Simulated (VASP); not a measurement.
# Gap, carriers and strain in GeI2 (P-3m1), part 5 of 11

Aim: the gap of GeI2, the masses at its band edges and their response to strain. The start is a cell from a database of measured crystal structures.

VASP 6.6.1, plane waves and PAW; the level of theory is named at each step.

So far, least gap on mesh and path (eV): step 3 (bands on a dense mesh, PBEsol) 1.80; step 5 (bands with spin-orbit coupling, PBEsol, spin-orbit coupling) 1.66.

The database entry behind the starting cell has ideal inner coordinates that were not refined, so it need not match the best structure at ambient conditions.

## 7. Dielectric tensor, Born charges and zone-centre modes (continued)

Level of this step: PBEsol; plane waves and PAW (Ge_d, I) (VASP).

From OUTCAR (step 7):

```text
   k-points           NKPTS =    100   k-points in BZ     NKDIM =    100   number of bands    NBANDS=     20

   NELECT =      28.0000    total number of electrons

  Total        0.5726103      0.5726103      0.2666099     -0.0000000      0.0000000      0.0000000
  in kB        9.1468003      9.1468003      4.2587911     -0.0000000      0.0000000      0.0000000
  external PRESSURE =       7.5174639 kB  Pullay stress =       0.0000000 kB

 POSITION                                       TOTAL-FORCE (eV/Angst)
 -----------------------------------------------------------------------------------
      0.00000      0.00000      0.00000        -0.000000      0.000000     -0.000000
     -0.00000      2.38446      1.75409        -0.000000     -0.000000     -0.000411
      2.06500      1.19223      5.03591         0.000000      0.000000      0.000411
 -----------------------------------------------------------------------------------
    total drift:                                0.000000     -0.000000     -0.000000

 MACROSCOPIC STATIC DIELECTRIC TENSOR (including local field effects in DFT)
 ------------------------------------------------------
           9.628538     0.000000     0.000000
           0.000000     9.628538     0.000000
           0.000000     0.000000     6.427691
 ------------------------------------------------------

 PIEZOELECTRIC TENSOR (including local field effects)  for field in x, y, z        (C/m^2)
          XX          YY          ZZ          XY          YZ          ZX
  --------------------------------------------------------------------------------
  x     0.00000     0.00000     0.00000     0.00000     0.00000     0.00000
  y     0.00000     0.00000     0.00000     0.00000     0.00000     0.00000
  z     0.00000     0.00000     0.00000     0.00000     0.00000     0.00000

 BORN EFFECTIVE CHARGES (including local field effects) (in |e|, cummulative output)
 ---------------------------------------------------------------------------------
 ion    1
    1     4.59233     0.00000     0.00000
    2     0.00000     4.59233     0.00000
    3    -0.00000     0.00000     1.71515
 ion    2
    1    -2.29616     0.00000     0.00000
    2     0.00000    -2.29616     0.00000
    3    -0.00000     0.00000    -0.85757
 ion    3
    1    -2.29616     0.00000     0.00000
    2     0.00000    -2.29616     0.00000
    3     0.00000     0.00000    -0.85757

 Eigenvectors and eigenvalues of the dynamical matrix
 ----------------------------------------------------

   1 f  =    5.437251 THz    34.163258 2PiTHz  181.367185 cm-1    22.486655 meV
             X         Y         Z           dx          dy          dz
      0.000000  0.000000  0.000000    -0.000000    0.000000    0.880136
     -0.000000  2.384457  1.754093    -0.000000    0.000000   -0.335678
      2.065000  1.192228  5.035907     0.000000   -0.000000   -0.335678

   2 f  =    3.132820 THz    19.684088 2PiTHz  104.499624 cm-1    12.956296 meV
             X         Y         Z           dx          dy          dz
      0.000000  0.000000  0.000000    -0.000000    0.000000   -0.000000
     -0.000000  2.384457  1.754093    -0.000000    0.000000   -0.707107
      2.065000  1.192228  5.035907     0.000000   -0.000000    0.707107

   3 f  =    2.626016 THz    16.499746 2PiTHz   87.594470 cm-1    10.860325 meV
             X         Y         Z           dx          dy          dz
      0.000000  0.000000  0.000000    -0.000000   -0.000000   -0.000000
     -0.000000  2.384457  1.754093     0.000000    0.707107    0.000000
      2.065000  1.192228  5.035907    -0.000000   -0.707107   -0.000000

   4 f  =    2.626016 THz    16.499746 2PiTHz   87.594470 cm-1    10.860325 meV
             X         Y         Z           dx          dy          dz
      0.000000  0.000000  0.000000     0.000000   -0.000000   -0.000000
     -0.000000  2.384457  1.754093    -0.707107    0.000000    0.000000
      2.065000  1.192228  5.035907     0.707107   -0.000000   -0.000000

   5 f  =    2.607599 THz    16.384026 2PiTHz   86.980132 cm-1    10.784157 meV
             X         Y         Z           dx          dy          dz
      0.000000  0.000000  0.000000    -0.000000    0.878607   -0.000000
     -0.000000  2.384457  1.754093     0.000000   -0.337675    0.000000
      2.065000  1.192228  5.035907     0.000000   -0.337675   -0.000000

   6 f  =    2.607599 THz    16.384026 2PiTHz   86.980132 cm-1    10.784157 meV
             X         Y         Z           dx          dy          dz
      0.000000  0.000000  0.000000    -0.878607   -0.000000   -0.000000
     -0.000000  2.384457  1.754093     0.337675    0.000000   -0.000000
      2.065000  1.192228  5.035907     0.337675    0.000000   -0.000000

   7 f/i=    0.017492 THz     0.109908 2PiTHz    0.583484 cm-1     0.072343 meV
             X         Y         Z           dx          dy          dz
      0.000000  0.000000  0.000000    -0.477540    0.002293    0.000000
     -0.000000  2.384457  1.754093    -0.621262    0.002983    0.000000
      2.065000  1.192228  5.035907    -0.621262    0.002983    0.000000

   8 f/i=    0.017492 THz     0.109908 2PiTHz    0.583484 cm-1     0.072343 meV
             X         Y         Z           dx          dy          dz
      0.000000  0.000000  0.000000     0.002293    0.477540    0.000000
     -0.000000  2.384457  1.754093     0.002983    0.621262    0.000000
      2.065000  1.192228  5.035907     0.002983    0.621262    0.000000

   9 f/i=    0.019010 THz     0.119446 2PiTHz    0.634119 cm-1     0.078621 meV
             X         Y         Z           dx          dy          dz
      0.000000  0.000000  0.000000     0.000000   -0.000000    0.474721
     -0.000000  2.384457  1.754093     0.000000   -0.000000    0.622350
      2.065000  1.192228  5.035907     0.000000   -0.000000    0.622350

 MACROSCOPIC STATIC DIELECTRIC TENSOR IONIC CONTRIBUTION
 ------------------------------------------------------
          24.134726    -0.000000    -0.000000
          -0.000000    24.134726    -0.000000
          -0.000000    -0.000000     0.775649
 ------------------------------------------------------

 ELASTIC MODULI CONTR FROM IONIC RELAXATION (kBar)
 Direction    XX          YY          ZZ          XY          YZ          ZX
 --------------------------------------------------------------------------------
 XX        -181.0936    -34.8701   -178.9871      0.0000    145.2178     -0.0000
 YY         -34.8701   -181.0936   -178.9871     -0.0000   -145.2178      0.0000
 ZZ        -178.9871   -178.9871   -296.6828     -0.0000      0.0000      0.0000
 XY           0.0000     -0.0000     -0.0000    -73.1117     -0.0000    139.7902
 YZ         145.2178   -145.2178      0.0000     -0.0000   -288.4380      0.0000
 ZX          -0.0000      0.0000      0.0000    139.7902      0.0000   -267.2799
 --------------------------------------------------------------------------------

 PIEZOELECTRIC TENSOR IONIC CONTR  for field in x, y, z        (C/m^2)
          XX          YY          ZZ          XY          YZ          ZX
  --------------------------------------------------------------------------------
  x     0.00000    -0.00000     0.00000    -0.00000    -0.00000     0.00000
  y     0.00000     0.00000     0.00000    -0.00000     0.00000     0.00000
  z    -0.00000    -0.00000    -0.00000    -0.00000     0.00000     0.00000

[... 7 parts as in an earlier step ...]

[... 3 further parts left out ...]
```

Energies printed during the response cycles are not total energies of the cell. The dielectric response converges more slowly with the mesh than energies do, so tensor and charges may still move on a finer one.

This step gave:

| Item | Value |
| --- | --- |
| bands | 20 |
| irreducible k-points | 100 |
| pressure of the cell | 0.7517 GPa |
| largest force of the cell | 4.11e-4 eV/Å |
| Fermi energy | 3.930 eV |
| valence top at k | 0.08333, 0, 0.5 |

Electronic dielectric tensor with local fields:

```
9.63 0.00 0.00
0.00 9.63 0.00
0.00 0.00 6.43
```

Ionic part of the static dielectric tensor:

```
24.13  0.00  0.00
 0.00 24.13  0.00
 0.00  0.00  0.78
```

Born effective charge (e), principal values of the symmetric part by kind of site:

| atom | atoms with these values | low | middle | high | mean |
| --- | --- | --- | --- | --- | --- |
| Ge1 | 1 | 1.72 | 4.59 | 4.59 | 3.63 |
| I2 | 2 | -2.30 | -2.30 | -0.86 | -1.82 |

In full for Ge1:

```
4.59 0.00 0.00
0.00 4.59 0.00
0.00 0.00 1.72
```

Infrared lines, with heights relative to the strongest:

| position (cm⁻¹) | lines merged | squared mode dipole, relative |
| --- | --- | --- |
| 87 | 2 | 100 |
| 88 | 2 | 0.0 |
| 104 | 1 | 0.0 |
| 181 | 1 | 7.0 |

Transverse limit, no LO-TO splitting. The modes at Γ (shares of kinetic energy by element, %):

| mode | frequency (cm⁻¹) | symmetry | IR | Ge % | I % |
| --- | --- | --- | --- | --- | --- |
| 1 | -0.6 | acoustic | 6.2e-7 | 23 | 77 |
| 2 | -0.6 | acoustic | 1.7e-5 | 23 | 77 |
| 3 | -0.6 | acoustic | 1.7e-5 | 23 | 77 |
| 4 | 87.0 | Eu | 0.37 | 77 | 23 |
| 5 | 87.0 | Eu | 0.37 | 77 | 23 |
| 6 | 87.6 | Eg | 0 | 0 | 100 |
| 7 | 87.6 | Eg | 0 | 0 | 100 |
| 8 | 104.5 | A1g | 0 | 0 | 100 |
| 9 | 181.4 | A2u | 0.052 | 77 | 23 |

Displacements in mode 4 (87.0 cm⁻¹), the largest set to 1:
```
Ge1 -1.00  0.00  0.00
I2   0.29  0.00  0.00
I3   0.29  0.00  0.00
```

Displacements in mode 6 (87.6 cm⁻¹), the largest set to 1:
```
Ge1  0.00  0.00  0.00
I2  -1.00  0.00  0.00
I3   1.00  0.00  0.00
```

## 8. Bands on the mesh of the strain series

The unstrained gap is taken on the mesh of the strained cells, so that mesh errors cancel.

Input file INCAR:

```
SYSTEM = GeI2
PREC = Accurate
ENCUT = 410
EDIFF = 1E-06
NELM = 100
ISMEAR = 0
SIGMA = 0.02
LREAL = .FALSE.
ALGO = Normal
GGA = PS
NBANDS = 27
LORBIT = 11
LWAVE = .FALSE.
LCHARG = .FALSE.
KPAR = 4
ISIF = 2
```

Input file POSCAR:

```
GeI2
1.0
    4.1300000360      0.0000000000      0.0000000000
   -2.0650000180      3.5766849490      0.0000000000
    0.0000000000      0.0000000000      6.7900000000
Ge I
1 2
Direct
    0.0000000000      0.0000000000      0.0000000000
    0.3333333330      0.6666666670      0.2583347488
    0.6666666670      0.3333333330      0.7416652512
```

Input file KPOINTS:

```
Automatic mesh
0
Gamma
8 8 4
0 0 0
```

Input file KPOINTS_OPT:

```
Line mode
16
Line-mode
Reciprocal
  0.00000000   0.00000000   0.00000000 GAMMA
  0.50000000   0.00000000   0.00000000 M

  0.50000000   0.00000000   0.00000000 M
  0.33333333   0.33333333   0.00000000 K

  0.33333333   0.33333333   0.00000000 K
  0.00000000   0.00000000   0.00000000 GAMMA

  0.00000000   0.00000000   0.00000000 GAMMA
  0.00000000   0.00000000   0.50000000 A

  0.00000000   0.00000000   0.50000000 A
  0.50000000   0.00000000   0.50000000 L

  0.50000000   0.00000000   0.50000000 L
  0.33333333   0.33333333   0.50000000 H

  0.33333333   0.33333333   0.50000000 H
  0.00000000   0.00000000   0.50000000 A

  0.50000000   0.00000000   0.50000000 L
  0.50000000   0.00000000   0.00000000 M

  0.33333333   0.33333333   0.00000000 K
  0.33333333   0.33333333   0.50000000 H
```

PAW data sets: Ge_d and I (PBE family, release 64).

Started as:

```sh
$ mpirun -np 4 vasp_std
```

Output:

```text
[... set-up lines as in an earlier step ...]
 entering main loop
       N       E                     dE             d eps       ncg     rms          rms(c)
DAV:   1     0.203496943145E+03    0.20350E+03   -0.10520E+04  2371   0.135E+03
DAV:   2     0.207486937189E+02   -0.18275E+03   -0.17055E+03  2135   0.466E+02
DAV:   3    -0.815003671170E+01   -0.28899E+02   -0.28620E+02  2277   0.960E+01
DAV:   4    -0.942023663774E+01   -0.12702E+01   -0.12692E+01  2276   0.228E+01
DAV:   5    -0.945753127580E+01   -0.37295E-01   -0.37292E-01  2392   0.436E+00    0.525E+00
DAV:   6    -0.942349514294E+01    0.34036E-01   -0.90310E-02  2513   0.180E+00    0.345E+00
DAV:   7    -0.942345899140E+01    0.36152E-04   -0.45566E-02  2175   0.911E-01    0.249E-01
DAV:   8    -0.942244363561E+01    0.10154E-02   -0.59811E-03  2358   0.528E-01    0.210E-01
DAV:   9    -0.942254666453E+01   -0.10303E-03   -0.59445E-04  2082   0.112E-01    0.280E-02
DAV:  10    -0.942254688923E+01   -0.22469E-06   -0.27375E-05  2321   0.292E-02    0.147E-02
DAV:  11    -0.942254957628E+01   -0.26871E-05   -0.31069E-06  2065   0.999E-03    0.384E-03
DAV:  12    -0.942254998549E+01   -0.40921E-06   -0.36353E-07  1632   0.328E-03
   1 F= -.94225500E+01 E0= -.94225500E+01  d E =-.138578E-26
 Start KPOINTS_OPT (optional k-point list driver)
k-point batch [1-35\144]
       N       E                     dE             ncg
DAV:   1    -0.646816986214E+03   -0.20864E+05     2412
DAV:   2    -0.698677189504E+04   -0.63400E+04     2153
DAV:   3    -0.797203574569E+04   -0.98526E+03     2307
DAV:   4    -0.801456148019E+04   -0.42526E+02     2302
DAV:   5    -0.801583298146E+04   -0.12715E+01     2463
DAV:   6    -0.801587602160E+04   -0.43040E-01     2437
DAV:   7    -0.801587708688E+04   -0.10653E-02     2571
DAV:   8    -0.801587710602E+04   -0.19135E-04     2156
DAV:   9    -0.801587710692E+04   -0.90576E-06     1494
[...]
k-point batch [141-144\144]
       N       E                     dE             ncg
DAV:   1     0.222154036878E+05   -0.34469E+04      285
DAV:   2     0.215022220108E+05   -0.71318E+03      256
DAV:   3     0.213912209656E+05   -0.11100E+03      264
DAV:   4     0.213864501234E+05   -0.47708E+01      264
DAV:   5     0.213863132605E+05   -0.13686E+00      290
DAV:   6     0.213863082568E+05   -0.50037E-02      288
DAV:   7     0.213863080085E+05   -0.24834E-03      295
DAV:   8     0.213863080061E+05   -0.23440E-05      264
DAV:   9     0.213863080061E+05   -0.46792E-07      197
```

It took 30 s on 4 MPI ranks of Intel Xeon 6975P-C (Granite Rapids), shared host; peak memory 0.98 GiB.

Parts of OUTCAR (step 8):

```text
   k-points           NKPTS =     35   k-points in BZ     NKDIM =     35   number of bands    NBANDS=     27

   NELECT =      28.0000    total number of electrons

 E-fermi :   3.9627

 k-point     1 :       0.0000    0.0000    0.0000
  band No.  band energies     occupation
    ...
     10       2.4957      2.00000
     11       2.4957      2.00000
     12       2.5255      2.00000
     13       2.6003      2.00000
     14       2.6003      2.00000
     15       5.9257      0.00000
     16       6.4034      0.00000
     17       6.4034      0.00000
     18      10.1249      0.00000
     19      10.7171      0.00000
    ...

  Total        0.5812265      0.5812265      0.2720050      0.0000000      0.0000000      0.0000000
  in kB        9.2844341      9.2844341      4.3449710      0.0000000      0.0000000      0.0000000
  external PRESSURE =       7.6379464 kB  Pullay stress =       0.0000000 kB

 POSITION                                       TOTAL-FORCE (eV/Angst)
 -----------------------------------------------------------------------------------
      0.00000      0.00000      0.00000        -0.000000      0.000000      0.000000
     -0.00000      2.38446      1.75409         0.000000      0.000000      0.000230
      2.06500      1.19223      5.03591        -0.000000     -0.000000     -0.000230
 -----------------------------------------------------------------------------------
    total drift:                                0.000000     -0.000000     -0.000000

  FREE ENERGIE OF THE ION-ELECTRON SYSTEM (eV)
  ---------------------------------------------------
  free  energy   TOTEN  =        -9.4225499855 eV

  energy  without entropy=       -9.4225499855  energy(sigma->0) =       -9.42254999

[... 8 parts as in an earlier step ...]

[... 8 further parts left out ...]
```

Numbers from this step:

* SCF cycles: 12
* bands: 27
* irreducible k-points: 35
* free energy (TOTEN): -9.423 eV
* Fermi energy: 3.963 eV
* pressure: 0.7638 GPa
* least gap on mesh and path: 1.799 eV
* least direct gap on mesh and path: 1.808 eV
* valence top at k: 0.06667, 0, 0.5

Electronic bands along the path, in eV, zero at the valence-band top; v1 is the highest filled band, c1 the lowest empty one:

| point | v4 | v3 | v2 | v1 | c1 | c2 | c3 | c4 |
| --- | --- | --- | --- | --- | --- | --- | --- | --- |
| Γ | -1.33 | -1.30 | -1.23 | -1.23 | 2.10 | 2.58 | 2.58 | 6.30 |
| 0.53 of the way | -2.38 | -1.39 | -1.07 | -0.45 | 2.34 | 2.96 | 3.41 | 5.07 |
| M | -2.82 | -2.45 | -1.25 | -0.78 | 2.27 | 3.03 | 4.24 | 4.29 |
| 0.47 of the way | -3.30 | -2.34 | -1.99 | -0.79 | 3.21 | 3.21 | 4.25 | 4.94 |
| K | -3.52 | -2.45 | -2.45 | -1.09 | 3.95 | 3.95 | 4.23 | 6.31 |
| 0.47 of the way | -2.16 | -2.07 | -1.30 | -0.44 | 2.94 | 3.11 | 3.37 | 5.76 |
| Γ | -1.33 | -1.30 | -1.23 | -1.23 | 2.10 | 2.58 | 2.58 | 6.30 |
| 0.47 of the way | -1.40 | -1.13 | -1.13 | -0.45 | 1.97 | 2.48 | 2.48 | 6.27 |
| A | -1.45 | -1.06 | -1.06 | -0.01 | 1.80 | 2.38 | 2.38 | 5.95 |
| 0.53 of the way | -2.21 | -2.19 | -1.37 | -0.72 | 2.88 | 3.21 | 3.56 | 5.25 |
| L | -2.63 | -1.96 | -1.63 | -1.37 | 2.62 | 3.01 | 3.58 | 4.74 |
| 0.53 of the way | -3.24 | -1.57 | -1.50 | -0.67 | 2.72 | 2.92 | 3.43 | 5.60 |
| H | -3.86 | -1.43 | -1.43 | -0.31 | 2.67 | 2.67 | 3.40 | 7.01 |
| 0.47 of the way | -2.68 | -1.80 | -1.78 | -0.25 | 2.58 | 3.52 | 3.62 | 5.54 |
| A | -1.45 | -1.06 | -1.06 | -0.01 | 1.80 | 2.38 | 2.38 | 5.95 |
| jump to L | -2.63 | -1.96 | -1.63 | -1.37 | 2.62 | 3.01 | 3.58 | 4.74 |
| 0.47 of the way | -2.72 | -1.91 | -1.45 | -1.29 | 2.66 | 3.31 | 3.32 | 4.59 |
| M | -2.82 | -2.45 | -1.25 | -0.78 | 2.27 | 3.03 | 4.24 | 4.29 |
| jump to K | -3.52 | -2.45 | -2.45 | -1.09 | 3.95 | 3.95 | 4.23 | 6.31 |
| 0.53 of the way | -3.72 | -1.87 | -1.87 | -0.67 | 3.23 | 3.23 | 3.78 | 6.61 |
| H | -3.86 | -1.43 | -1.43 | -0.31 | 2.67 | 2.67 | 3.40 | 7.01 |

Of the projections kept (Ge, I), the largest for each band there; the rest of the weight can lie on other orbitals:

| point | v4 | v3 | v2 | v1 | c1 | c2 | c3 | c4 |
| --- | --- | --- | --- | --- | --- | --- | --- | --- |
| Γ | I 0.83 | I 0.86 | I 0.97 | I 0.97 | Ge 0.55 | Ge 0.68 | Ge 0.68 | I 0.61 |
| M | I 0.78 | I 0.87 | I 0.97 | I 0.79 | Ge 0.62 | Ge 0.61 | I 0.78 | I 0.52 |
| K | I 0.74 | I 0.96 | I 0.96 | I 0.72 | Ge 0.50 | Ge 0.50 | Ge 0.55 | I 0.87 |
| Γ | I 0.83 | I 0.86 | I 0.97 | I 0.97 | Ge 0.55 | Ge 0.68 | Ge 0.68 | I 0.61 |
| A | I 0.85 | I 0.97 | I 0.97 | I 0.70 | Ge 0.67 | Ge 0.71 | Ge 0.71 | I 0.81 |
| L | I 0.76 | I 0.87 | I 0.98 | I 0.79 | Ge 0.60 | I 0.55 | Ge 0.56 | I 0.67 |

The value for the least gap on mesh and path stays at 1.80 eV, as in step 3 (changed since: k-mesh 8×8×4 and points per path segment 16).

(Continued in part 6 of 11.)

[Lines on the potential files, build, host, timing and source positions are cut from VASP's logs without a mark.]

[Logs are printed without paths, hosts, clocks, repeated set-up lines and the standing remarks that a program may print on its own settings, such as how far it seeks lower states.]

[Hosts, paths, dates, database ids (printed as entryN), source tags and the programs' standing remarks are cut or masked in the printed files.]

[In band tables of VASP the shares of atoms and orbitals are scaled to a sum of 1 inside the atoms' spheres.]

[Gaps and slopes under strain along one axis are those of the sampled path and mesh points; where strain splits equal valleys, another of them can be the edge.]
